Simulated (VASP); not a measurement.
# How smearing change a VASP run on Rb2CuNCl6, part 4 of 4

A convergence test on Rb2CuNCl6: the smearing. The atoms are off their equilibrium sites, so that forces can be compared too. The series runs use PBE, on a cell relaxed with PBE. The cell is invented: it takes the structure of a Materials Project entry for Cs2CuAsCl6 (space group 225 there), with some of its atoms replaced by other elements, volume scaled by an estimate. It may not be a known or stable phase. Left out of this account: 2 further runs (self-consistent run: it shows nothing beyond the runs told; self-consistent run: a spoilt try).

VASP 6.6.1; PBE, no spin polarisation; plane waves and PAW (Rb_sv, Cu, Cl, N); invented cell.

Still holding for the runs below: This run has no spin polarisation, although Cu can carry a moment. The k-mesh is coarse for a metal. Oxides and halides of Cu are often magnetic insulators, and a metal at this level, without U or exact exchange, may be an artefact.

So far. Step 10 (Smearing: ISMEAR = 1, SIGMA = 0.05): Against the run before the energy at zero width moves by -0.06 meV an atom and the pressure by +0.03 GPa, after 27 cycles in 4.5 min. The entropy term T·S comes to 0.15 meV an atom in size.

### 11. Smearing: ISMEAR = 1, SIGMA = 0.1

INCAR

```
SYSTEM = Rb2CuNCl6
PREC = Accurate
ENCUT = 520
EDIFF = 1E-06
NELM = 100
ISMEAR = 1
SIGMA = 0.1
LREAL = .FALSE.
ALGO = Normal
GGA = PE
NBANDS = 48
LORBIT = 11
LWAVE = .FALSE.
LCHARG = .FALSE.
KPAR = 4
ISIF = 2
```

POSCAR

```
Rb2CuNCl6
1.0
    0.0000000000      4.8164154268      4.8164154268
    4.8164154268      0.0000000000      4.8164154268
    4.8164154268      4.8164154268      0.0000000000
Rb Cu Cl N
2 1 6 1
Direct
    0.7521530000      0.7454630000      0.7588560000
    0.2476110000      0.2451420000      0.2511600000
    0.5018540000      0.5019570000      0.4879290000
    0.7510290000      0.2401750000      0.2574910000
    0.2499980000      0.2554020000      0.7451750000
    0.2487820000      0.7522080000      0.7522220000
    0.2445870000      0.7426180000      0.2548610000
    0.7518600000      0.2497790000      0.7537130000
    0.7599840000      0.7457020000      0.2528220000
   -0.0062960000     -0.0021070000      0.0036180000
```

KPOINTS

```
Automatic mesh
0
Gamma
5 5 5
0 0 0
```

PAW data sets: Rb_sv, Cu, Cl and N (PBE family, release 64).

Started as:

```sh
$ mpirun -np 4 vasp_std
```

What it wrote:

```text
[... set-up lines as in an earlier step ...]
 entering main loop
       N       E                     dE             d eps       ncg     rms          rms(c)
DAV:   1     0.714755240680E+03    0.71476E+03   -0.32853E+04  6048   0.151E+03
DAV:   2     0.707462536876E+02   -0.64401E+03   -0.60442E+03  6608   0.351E+02
DAV:   3    -0.305159891933E+02   -0.10126E+03   -0.98377E+02  8456   0.145E+02
DAV:   4    -0.362598488907E+02   -0.57439E+01   -0.56793E+01  8272   0.340E+01
[...]
DAV:  22    -0.297907187508E+02   -0.10469E-05   -0.17414E-05  8248   0.729E-02    0.142E-02
DAV:  23    -0.297907180413E+02    0.70947E-06   -0.12536E-05  7368   0.413E-02    0.105E-02
DAV:  24    -0.297907182451E+02   -0.20382E-06   -0.93096E-06  6296   0.439E-02
   1 F= -.29790718E+02 E0= -.29789927E+02  d E =-.237361E-02
```

Run time: 3.7 min. Hardware: 4 MPI ranks of Intel Xeon 6975P-C (Granite Rapids), shared host; peak memory 3.2 GiB.

OUTCAR, selected parts (step 11):

```text
  Total        0.3810946      0.4083851      0.3040995     -0.0375298      0.1210300      0.0107654
  in kB        2.7323830      2.9280514      2.1803413     -0.2690821      0.8677643      0.0771859
  external PRESSURE =       2.6135919 kB  Pullay stress =       0.0000000 kB

 POSITION                                       TOTAL-FORCE (eV/Angst)
 -----------------------------------------------------------------------------------
      7.24543      7.27765      7.21314         0.016478     -0.051499     -0.020872
      2.39040      2.40229      2.37330        -0.030911      0.032333      0.027516
      4.76770      4.76721      4.83477         0.211056      0.194210     -0.123695
      2.39697      4.85745      4.77405        -0.268863     -0.051848      0.067735
      4.81919      4.79317      2.43422         0.002455      0.097331     -0.170497
      7.24596      4.82125      4.82118         0.168395      0.003601      0.025997
      4.80427      2.40555      4.75479         0.000765     -0.192858      0.172149
      4.83323      7.25147      4.82431        -0.000549      0.255752     -0.050167
      4.80931      4.87809      7.25201         0.015316     -0.143262      0.223295
      4.82369      4.80352      9.59236        -0.114142     -0.143760     -0.151461
 -----------------------------------------------------------------------------------
    total drift:                               -0.000075     -0.000205     -0.000113

  FREE ENERGIE OF THE ION-ELECTRON SYSTEM (eV)
  ---------------------------------------------------
  free  energy   TOTEN  =       -29.7907182451 eV

  energy  without entropy=      -29.7883446343  energy(sigma->0) =      -29.78992704

[... 2 parts as in an earlier step ...]

[... 1 further part left out ...]
[key lines of the parts left out:]
E-fermi :   1.3615
```

Against the run before the energy at zero width moves by -0.11 meV an atom and the pressure by +0.02 GPa, after 24 cycles in 3.7 min. The entropy term T·S comes to 0.24 meV an atom in size.

### 12. Smearing: ISMEAR = 1, SIGMA = 0.2

Changes to INCAR since step 11:

```diff
@@ -6,3 +6,3 @@
 ISMEAR = 1
-SIGMA = 0.1
+SIGMA = 0.2
 LREAL = .FALSE.
```

POSCAR is that of step 11.

KPOINTS is that of step 11.

Started as:

```sh
$ mpirun -np 4 vasp_std
```

What it wrote:

```text
[... set-up lines as in an earlier step ...]
 entering main loop
       N       E                     dE             d eps       ncg     rms          rms(c)
DAV:   1     0.714755646321E+03    0.71476E+03   -0.32853E+04  6048   0.151E+03
DAV:   2     0.707469936823E+02   -0.64401E+03   -0.60444E+03  6608   0.351E+02
DAV:   3    -0.305680761014E+02   -0.10132E+03   -0.98372E+02  8456   0.145E+02
DAV:   4    -0.363194883433E+02   -0.57514E+01   -0.56893E+01  8272   0.340E+01
[...]
DAV:  24    -0.297894645748E+02    0.13494E-05   -0.25360E-06  5128   0.109E-02    0.164E-02
DAV:  25    -0.297894626591E+02    0.19157E-05   -0.64111E-06  5960   0.457E-02    0.648E-03
DAV:  26    -0.297894624283E+02    0.23079E-06   -0.49431E-07  4144   0.123E-02
   1 F= -.29789462E+02 E0= -.29792429E+02  d E =0.890085E-02
```

Wall time 4 min (4 MPI ranks); peak memory 3.3 GiB; 16 min of CPU time.

Parts of OUTCAR (step 12):

```text
  Total        0.2309678      0.2648897      0.1706687     -0.0378298      0.1249464      0.0113438
  in kB        1.6559992      1.8992141      1.2236655     -0.2712332      0.8958445      0.0813332
  external PRESSURE =       1.5929596 kB  Pullay stress =       0.0000000 kB

 POSITION                                       TOTAL-FORCE (eV/Angst)
 -----------------------------------------------------------------------------------
      7.24543      7.27765      7.21314         0.016430     -0.051525     -0.020720
      2.39040      2.40229      2.37330        -0.030921      0.032326      0.027685
      4.76770      4.76721      4.83477         0.209517      0.192576     -0.122388
      2.39697      4.85745      4.77405        -0.272299     -0.051826      0.067407
      4.81919      4.79317      2.43422         0.002699      0.097560     -0.177163
      7.24596      4.82125      4.82118         0.172131      0.003751      0.025732
      4.80427      2.40555      4.75479         0.000889     -0.197248      0.171889
      4.83323      7.25147      4.82431        -0.000337      0.259918     -0.050508
      4.80931      4.87809      7.25201         0.015479     -0.143237      0.230525
      4.82369      4.80352      9.59236        -0.113588     -0.142295     -0.152457
 -----------------------------------------------------------------------------------
    total drift:                                0.000014     -0.000130     -0.000588

  FREE ENERGIE OF THE ION-ELECTRON SYSTEM (eV)
  ---------------------------------------------------
  free  energy   TOTEN  =       -29.7894624283 eV

  energy  without entropy=      -29.7983632821  energy(sigma->0) =      -29.79242938

[... 2 parts as in an earlier step ...]

[... 1 further part left out ...]
[key lines of the parts left out:]
E-fermi :   1.3697
```

Against the run before the energy at zero width moves by -0.25 meV an atom and the pressure by -0.10 GPa, after 26 cycles in 4 min. The entropy term T·S comes to 0.89 meV an atom in size.

### 13. Smearing: ISMEAR = 1, SIGMA = 0.5

Changes to INCAR since step 12:

```diff
@@ -6,3 +6,3 @@
 ISMEAR = 1
-SIGMA = 0.2
+SIGMA = 0.5
 LREAL = .FALSE.
```

POSCAR is that of step 12.

KPOINTS is that of step 12.

Started as:

```sh
$ mpirun -np 4 vasp_std
```

What it wrote:

```text
[... set-up lines as in an earlier step ...]
 entering main loop
       N       E                     dE             d eps       ncg     rms          rms(c)
DAV:   1     0.714763660073E+03    0.71476E+03   -0.32853E+04  6048   0.151E+03
DAV:   2     0.707537549068E+02   -0.64401E+03   -0.60450E+03  6608   0.351E+02
DAV:   3    -0.307371218539E+02   -0.10149E+03   -0.98346E+02  8456   0.145E+02
DAV:   4    -0.365050520327E+02   -0.57679E+01   -0.56936E+01  8272   0.341E+01
[...]
DAV:  22    -0.297453625751E+02    0.73255E-05   -0.11816E-05  8744   0.853E-02    0.208E-02
DAV:  23    -0.297453585610E+02    0.40141E-05   -0.95429E-06  7024   0.547E-02    0.645E-03
DAV:  24    -0.297453593498E+02   -0.78878E-06   -0.41685E-06  5880   0.290E-02
   1 F= -.29745359E+02 E0= -.29800210E+02  d E =0.164552E+00
```

Wall time 3.8 min (4 MPI ranks); peak memory 3.3 GiB; 15 min of CPU time.

From OUTCAR (step 13):

```text
  Total        0.1772954      0.2169454      0.1234973     -0.0358366      0.1288901      0.0148024
  in kB        1.2711776      1.5554614      0.8854545     -0.2569423      0.9241197      0.1061305
  external PRESSURE =       1.2373645 kB  Pullay stress =       0.0000000 kB

 POSITION                                       TOTAL-FORCE (eV/Angst)
 -----------------------------------------------------------------------------------
      7.24543      7.27765      7.21314         0.015973     -0.051800     -0.020353
      2.39040      2.40229      2.37330        -0.030697      0.032389      0.028063
      4.76770      4.76721      4.83477         0.218271      0.197171     -0.137726
      2.39697      4.85745      4.77405        -0.263642     -0.053653      0.064644
      4.81919      4.79317      2.43422         0.002226      0.095006     -0.168276
      7.24596      4.82125      4.82118         0.169808      0.000812      0.023333
      4.80427      2.40555      4.75479        -0.000110     -0.189981      0.168914
      4.83323      7.25147      4.82431        -0.000409      0.257445     -0.053273
      4.80931      4.87809      7.25201         0.015047     -0.144079      0.234585
      4.82369      4.80352      9.59236        -0.126467     -0.143310     -0.139911
 -----------------------------------------------------------------------------------
    total drift:                                0.000103      0.000183     -0.000611

  FREE ENERGIE OF THE ION-ELECTRON SYSTEM (eV)
  ---------------------------------------------------
  free  energy   TOTEN  =       -29.7453593498 eV

  energy  without entropy=      -29.9099117200  energy(sigma->0) =      -29.80021014

[... 2 parts as in an earlier step ...]

[... 1 further part left out ...]
[key lines of the parts left out:]
E-fermi :   1.2101
```

Against the run before the energy at zero width moves by -0.78 meV an atom and the pressure by -0.04 GPa, after 24 cycles in 3.8 min. The entropy term T·S comes to 16.46 meV an atom in size.

### 14. Smearing: ISMEAR = -5

Changes to INCAR since step 13:

```diff
@@ -5,4 +5,4 @@
 NELM = 100
-ISMEAR = 1
-SIGMA = 0.5
+ISMEAR = -5
+SIGMA = 0.05
 LREAL = .FALSE.
```

POSCAR is that of step 13.

KPOINTS is that of step 13.

Started as:

```sh
$ mpirun -np 4 vasp_std
```

What it wrote:

```text
[... set-up lines as in an earlier step ...]
 entering main loop
       N       E                     dE             d eps       ncg     rms          rms(c)
DAV:   1     0.714775206921E+03    0.71478E+03   -0.32853E+04  6048   0.151E+03
DAV:   2     0.707385759310E+02   -0.64404E+03   -0.60484E+03  6608   0.351E+02
DAV:   3    -0.305009459574E+02   -0.10124E+03   -0.98397E+02  8456   0.145E+02
DAV:   4    -0.362391523468E+02   -0.57382E+01   -0.56754E+01  8272   0.340E+01
[...]
DAV:  26    -0.297785392287E+02    0.43451E-04   -0.13490E-06  4120   0.260E-02    0.135E-03
DAV:  27    -0.297785368261E+02    0.24026E-05   -0.32538E-07  4104   0.635E-03    0.116E-03
DAV:  28    -0.297785369987E+02   -0.17260E-06   -0.42659E-07  4096   0.523E-03
   1 F= -.29778537E+02 E0= -.29778537E+02  d E =0.000000E+00
 -----------------------------------------------------------------------------
|                                                                             |
|           W    W    AA    RRRRR   N    N  II  N    N   GGGG   !!!           |
|           W    W   A  A   R    R  NN   N  II  NN   N  G    G  !!!           |
|           W    W  A    A  R    R  N N  N  II  N N  N  G       !!!           |
|           W WW W  AAAAAA  RRRRR   N  N N  II  N  N N  G  GGG   !            |
|           WW  WW  A    A  R   R   N   NN  II  N   NN  G    G                |
|           W    W  A    A  R    R  N    N  II  N    N   GGGG   !!!           |
|                                                                             |
|     Tetrahedron method does not include variations of the Fermi             |
|     occupations, so forces and stress will be inaccurate. We suggest        |
|     using a different smearing scheme ISMEAR = 1 or 2 for metals in         |
|     relaxations.                                                            |
|                                                                             |
 -----------------------------------------------------------------------------
```

It took 4.2 min on 4 MPI ranks; peak memory 3.3 GiB; 17 min of CPU time.

From OUTCAR (step 14):

```text
  Total        0.3289617      0.3655641      0.2622038     -0.0399887      0.1315287      0.0141364
  in kB        2.3585991      2.6210321      1.8799560     -0.2867124      0.9430379      0.1013553
  external PRESSURE =       2.2865291 kB  Pullay stress =       0.0000000 kB

 POSITION                                       TOTAL-FORCE (eV/Angst)
 -----------------------------------------------------------------------------------
      7.24543      7.27765      7.21314         0.016309     -0.051535     -0.020429
      2.39040      2.40229      2.37330        -0.030833      0.032380      0.028007
      4.76770      4.76721      4.83477         0.203408      0.186433     -0.119393
      2.39697      4.85745      4.77405        -0.294160     -0.049249      0.062446
      4.81919      4.79317      2.43422         0.003710      0.096050     -0.180492
      7.24596      4.82125      4.82118         0.197546      0.003030      0.023991
      4.80427      2.40555      4.75479        -0.000059     -0.216025      0.166591
      4.83323      7.25147      4.82431         0.001335      0.283675     -0.053777
      4.80931      4.87809      7.25201         0.014541     -0.141779      0.263944
      4.82369      4.80352      9.59236        -0.111796     -0.142979     -0.170890
 -----------------------------------------------------------------------------------
    total drift:                                0.000262      0.000442     -0.001146

  FREE ENERGIE OF THE ION-ELECTRON SYSTEM (eV)
  ---------------------------------------------------
  free  energy   TOTEN  =       -29.7785369987 eV

  energy  without entropy=      -29.7785369987  energy(sigma->0) =      -29.77853700

[... 2 parts as in an earlier step ...]

[... 1 further part left out ...]
[key lines of the parts left out:]
E-fermi :   1.2687
```

With tetrahedra the forces and stress of a metal are not exact derivatives of the energy.

Against the first of the series the energy at zero width moves by +1.01 meV an atom while the pressure stays within 0.01 GPa, after 28 cycles in 4.2 min.

### 15. The smearing series as a table

This step: convergence of PBE results with the smearing; plane waves and PAW; invented cell (VASP 6.6.1).

No new run; the numbers come from the runs before.

One cell and one 5×5×5 mesh. Free energy against width, by row:

```tsv
Fermi-Dirac width σ (eV)	free energy less that at the narrowest width (meV/atom)
0.01	0
0.05	-0.64
0.1	-2.37
0.2	-13.51
0.5	-140.3
```

Differences are taken from the run with ISMEAR = -1, SIGMA = 0.01. Results of the series, by row:

```tsv
setting	status	energy less the reference (meV/atom)	pressure (GPa)	largest force difference (meV/Å)	SCF cycles	wall time (s)
ISMEAR = -1, SIGMA = 0.01	converged	0	0.2318	0	27	307.1
ISMEAR = -1, SIGMA = 0.05	converged	-0.2199	0.2484	5.501	24	248
ISMEAR = -1, SIGMA = 0.1	converged	0.2756	0.2438	15.15	26	254
ISMEAR = -1, SIGMA = 0.2	converged	4.171	0.4953	55.24	34	324
ISMEAR = -1, SIGMA = 0.5	converged	24.49	1.883	323.9	36	356.1
ISMEAR = 1, SIGMA = 0.01	converged	0.04195	0.2065	4.793	24	229
ISMEAR = 1, SIGMA = 0.05	converged	-0.02104	0.2383	1.838	27	272
ISMEAR = 1, SIGMA = 0.1	converged	-0.1332	0.2614	6.266	24	223
ISMEAR = 1, SIGMA = 0.2	converged	-0.3835	0.1593	13.15	26	243
ISMEAR = 1, SIGMA = 0.5	converged	-1.162	0.1237	17.21	24	230
ISMEAR = -5	converged	1.006	0.2287	46.57	28	251
```

### 16. What came out

* spread of the pressure over the smearing: 1.76 GPa
* spread of the energy over the smearing: 25.7 meV/atom

**Reading.** The usual rule keeps the entropy term T·S under 1 meV an atom, which holds up to a width of 0.05 eV for Fermi-Dirac and 0.2 eV for first-order Methfessel-Paxton. That rule is made for Methfessel-Paxton; with the other schemes the zero-width estimate is the energy to use. Farthest in energy from the narrowest smearing lies ISMEAR = -1, SIGMA = 0.5 (+24.5 meV an atom, +1.65 GPa, 323.9 meV/Å in forces). On a fixed mesh a narrow width is not the exact answer for a metal: it samples the Fermi surface more noisily.

[Lines on the potential files, build, host, timing and source positions are cut from VASP's logs without a mark.]

[Logs are printed without paths, hosts, clocks, repeated set-up lines and the standing remarks that a program may print on its own settings, such as how far it seeks lower states.]

[Hosts, paths, dates, database ids (printed as entryN), source tags and the programs' standing remarks are cut or masked in the printed files.]

[A measured line is paired with the nearest computed mode of its activity, which favours agreement.]

[In band tables of VASP the shares of atoms and orbitals are scaled to a sum of 1 inside the atoms' spheres.]
